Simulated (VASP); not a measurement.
# TeAs (Pm-3m) in VASP: single point with PBEsol

Aim: the single point of TeAs with PBEsol.

Program: VASP 6.6.1. These are calculated values, not measurements. Logs are shortened: lines on timing, memory, paths and dates and some standing lists are left out, and cuts for length are marked.

### 1 The cell of the first run

It takes space group Pm-3m (No. 221, cubic). The conventional cell has a = 3.739 Å, b = 3.739 Å, c = 3.739 Å, α = 90.00°, β = 90.00°, γ = 90.00°. Te (site symmetry m-3m) has 8 As at 3.24 Å and 6 Te at 3.74 Å within 4.3 Å. As (site symmetry m-3m) has 8 Te at 3.24 Å and 6 As at 3.74 Å within 4.3 Å.

### 2 Single point, PBEsol

INCAR

```
ALGO     = Normal         # electronic algorithm
EDIFF    = 1E-7           # SCF threshold, eV
ENCUT    = 520            # plane-wave cutoff, eV
GGA      = PS             # functional
ISIF     = 2              # what is computed and relaxed
ISMEAR   = 0              # smearing method
LASPH    = True           # aspherical terms in the spheres
LCHARG   = False          # write CHGCAR
LREAL    = False          # projectors in reciprocal space
LWAVE    = False          # write WAVECAR
NBANDS   = 12             # bands
NELM     = 80             # most SCF steps
PREC     = Accurate       # precision mode
SIGMA    = 0.15           # smearing width, eV
```

KPOINTS

```
k-points
0
Gamma
  16 16 16
```

POSCAR

```
TeAs
1.0
   -1.2463420408      2.4926840816      2.4926840816
    2.4926840816     -1.2463420408      2.4926840816
    2.4926840816      2.4926840816     -1.2463420408
Te As
1 1
Direct
    0.5000000000      0.5000000000      0.5000000000
    0.0000000000      0.0000000000      0.0000000000
```

Potentials or basis: VASP PAW PBE potentials, release 64 (Te, As).

On the command line:

```
$ cat potpaw_PBE.64/Te/POTCAR potpaw_PBE.64/As/POTCAR > POTCAR
$ mpirun -np 1 vasp_std > vasp.out
```

OUTCAR:

```text
EDIFF = 1E-7
   ENCUT = 520
   GGA = PS
   ISIF = 2
   ISMEAR = 0
   LASPH = True
   LREAL = False
   NELM = 80
   PREC = Accurate

 ion  position               nearest neighbor table
   1  0.500  0.500  0.500-   2 3.24   2 3.24   2 3.24   2 3.24   2 3.24   2 3.24   2 3.24   2 3.24

   2  0.000  0.000  0.000-   1 3.24   1 3.24   1 3.24   1 3.24   1 3.24   1 3.24   1 3.24   1 3.24

  LATTYP: Found a simple cubic cell.
 ALAT       =     3.7390261224

  Lattice vectors:

 A1 = (  -1.2463420408,   2.4926840816,   2.4926840816)
 A2 = (   2.4926840816,  -1.2463420408,   2.4926840816)
 A3 = (   2.4926840816,   2.4926840816,  -1.2463420408)

Analysis of symmetry for initial positions (statically):
=====================================================================
 Subroutine PRICEL returns:
 Original cell was already a primitive cell.

 Routine SETGRP: Setting up the symmetry group for a
 simple cubic supercell.

 Subroutine GETGRP returns: Found 48 space group operations
 (whereof 48 operations were pure point group operations)
 out of a pool of 48 trial point group operations.

The static configuration has the point symmetry O_h .

Analysis of symmetry for dynamics (positions and initial velocities):
=====================================================================
 Subroutine PRICEL returns:
 Original cell was already a primitive cell.

 Routine SETGRP: Setting up the symmetry group for a
 simple cubic supercell.

 Subroutine GETGRP returns: Found 48 space group operations
 (whereof 48 operations were pure point group operations)
 out of a pool of 48 trial point group operations.

The dynamic configuration has the point symmetry O_h .

 Subroutine INISYM returns: Found 48 space group operations
 (whereof 48 operations are pure point group operations),
 and found     1 'primitive' translations

----------------------------------------------------------------------------------------

                                     Primitive cell

  volume of cell :      52.2728

  direct lattice vectors                    reciprocal lattice vectors
    -1.246342041  2.492684082  2.492684082    -0.089149774  0.178299548  0.178299548
     2.492684082 -1.246342041  2.492684082     0.178299548 -0.089149774  0.178299548
     2.492684082  2.492684082 -1.246342041     0.178299548  0.178299548 -0.089149774

  length of vectors
     3.739026122  3.739026122  3.739026122     0.267449322  0.267449322  0.267449322

  position of ions in fractional coordinates (direct lattice)
     0.500000000  0.500000000  0.500000000
[... 89 lines left out ...]
   NELECT =      11.0000    total number of electrons
   NUPDOWN=      -1.0000    fix difference up-down
   EMIN   =  10.00;   EMAX   =-10.00  energy-range for DOS
   EFERMI =   0.00;   METHOD = LEGACY
   ISMEAR =     0;   SIGMA  =   0.15  broadening in eV -4-tet -1-fermi 0-gaus
   EFERMI_NEDOS =   21; number of points for ismear=-14 and -15
   IALGO  =     38    algorithm
   IMIX   =      4    mixing-type and parameters
     AMIX     =   0.40;   BMIX     =  1.00
     AMIX_MAG =   1.60;   BMIX_MAG =  1.00
  volume/ion in A,a.u.               =      26.14       176.38
  Fermi-wavevector in a.u.,A,eV,Ry     =   0.973749  1.840120 12.900881  0.948188
  Thomas-Fermi vector in A             =   2.104154
   LORBIT       =      0    0 simple, 1 ext, 2 COOP (PROOUT), +10 PAW based schemes
   GGA     = PS    functional components
   LHFCALC =     F    Hartree Fock is set to
   AEXX    =    0.0000 exact exchange contribution
   IVDW    =     0    specifies the selected vdW correction
   LEPSILON=     F    determine dielectric tensor
   LRPA    =     F    only Hartree local field effects (RPA)
 non-spin polarized calculation
 Gauss-broadening in eV      SIGMA  =   0.15
  energy-cutoff  :      520.00
  volume of cell :       52.27
 maximum number of plane-waves:      1427
 NGX is ok and might be reduce to    28
   NGX = 13   NGY = 13   NGZ = 13

 number of electron      11.0000002 magnetization

 Free energy of the ion-electron system (eV)
  ---------------------------------------------------
  ext. energy  EPLUGINS =         0.00000000
  ---------------------------------------------------
  free energy    TOTEN  =        -7.73598308 eV

  energy without entropy =       -7.72079080  energy(sigma->0) =       -7.72838694

 E-fermi :   6.0721     XC(G=0): -10.0717

 val. band max:        6.0716307452   @ k =   0.5000   0.1875   0.0000
 cond. band min:       6.0844356118   @ k =   0.4375   0.3750   0.1250
 fundamental gap:      0.0128048666
 Fermi energy:         6.0721377713

 k-point     1 :       0.0000    0.0000    0.0000
  band No.  band energies     occupation
      1      -7.5983      2.00000
      2      -2.1057      2.00000
      3       3.6630      2.00000
      4       3.6630      2.00000
      5       3.6630      2.00000
      6       9.5189      0.00000
      7       9.5189      0.00000
      8       9.6613      0.00000
      9       9.6613      0.00000
     10       9.6613      0.00000
     11      16.3171      0.00000
     12      16.9540      0.00000
[... 331 lines left out ...]
 k-point    24 :       0.5000    0.1250    0.0000
  band No.  band energies     occupation
      1      -5.5065      2.00000
      2      -4.9492      2.00000
      3       3.4078      2.00000
      4       3.7952      2.00000
      5       5.9573      1.72121
      6       6.2683      0.06446
      7       6.7652      0.00000
      8       6.8529      0.00000
      9      12.5438      0.00000
     10      12.7053      0.00000
     11      16.4820      0.00000
     12      16.6363      0.00000

 [... further k-points ...]

------------------------ aborting loop because EDIFF is reached ----------------------------------------

  FORCE on cell =-STRESS in cart. coord.  units (eV):
  Direction    XX          YY          ZZ          XY          YZ          ZX
  --------------------------------------------------------------------------------------
  -------------------------------------------------------------------------------------
  Total       -2.7688188     -2.7688188     -2.7688188      0.0000000      0.0000000      0.0000000
  in kB      -84.8651950    -84.8651950    -84.8651950      0.0000000      0.0000000      0.0000000
  external PRESSURE =     -84.8651950 kB  Pullay stress =       0.0000000 kB

 VOLUME and BASIS-vectors are now :
 -----------------------------------------------------------------------------
  energy-cutoff  :      520.00
  volume of cell :       52.27
      direct lattice vectors                 reciprocal lattice vectors
    -1.246342041  2.492684082  2.492684082    -0.089149774  0.178299548  0.178299548
     2.492684082 -1.246342041  2.492684082     0.178299548 -0.089149774  0.178299548
     2.492684082  2.492684082 -1.246342041     0.178299548  0.178299548 -0.089149774

 POSITION                                       TOTAL-FORCE (eV/Angst)
 -----------------------------------------------------------------------------------
      1.86951      1.86951      1.86951        -0.000000     -0.000000      0.000000
      0.00000      0.00000      0.00000         0.000000      0.000000     -0.000000
 -----------------------------------------------------------------------------------
    total drift:                                0.000000      0.000000      0.000000

  FREE ENERGIE OF THE ION-ELECTRON SYSTEM (eV)
  ---------------------------------------------------
  free  energy   TOTEN  =        -7.7359830840 eV

  energy  without entropy=       -7.7207907969  energy(sigma->0) =       -7.72838694
```

Wall time 43 s (1 thread of Intel Xeon Platinum 8375C at 2.90GHz (Ice Lake), shared host); peak memory 0.24 GiB.

What came out:

```
Free energy            : -7.7360 eV
Pressure               : -8.5 GPa
Band gap on the k mesh : zero (an odd number of electrons rules out a gap without spin polarisation)
```

Caveat: the cell stands under tension; the PAW data sets were made with another functional, which shifts forces and pressure a little; spin-orbit coupling is left out, which moves the levels of the heavy elements.
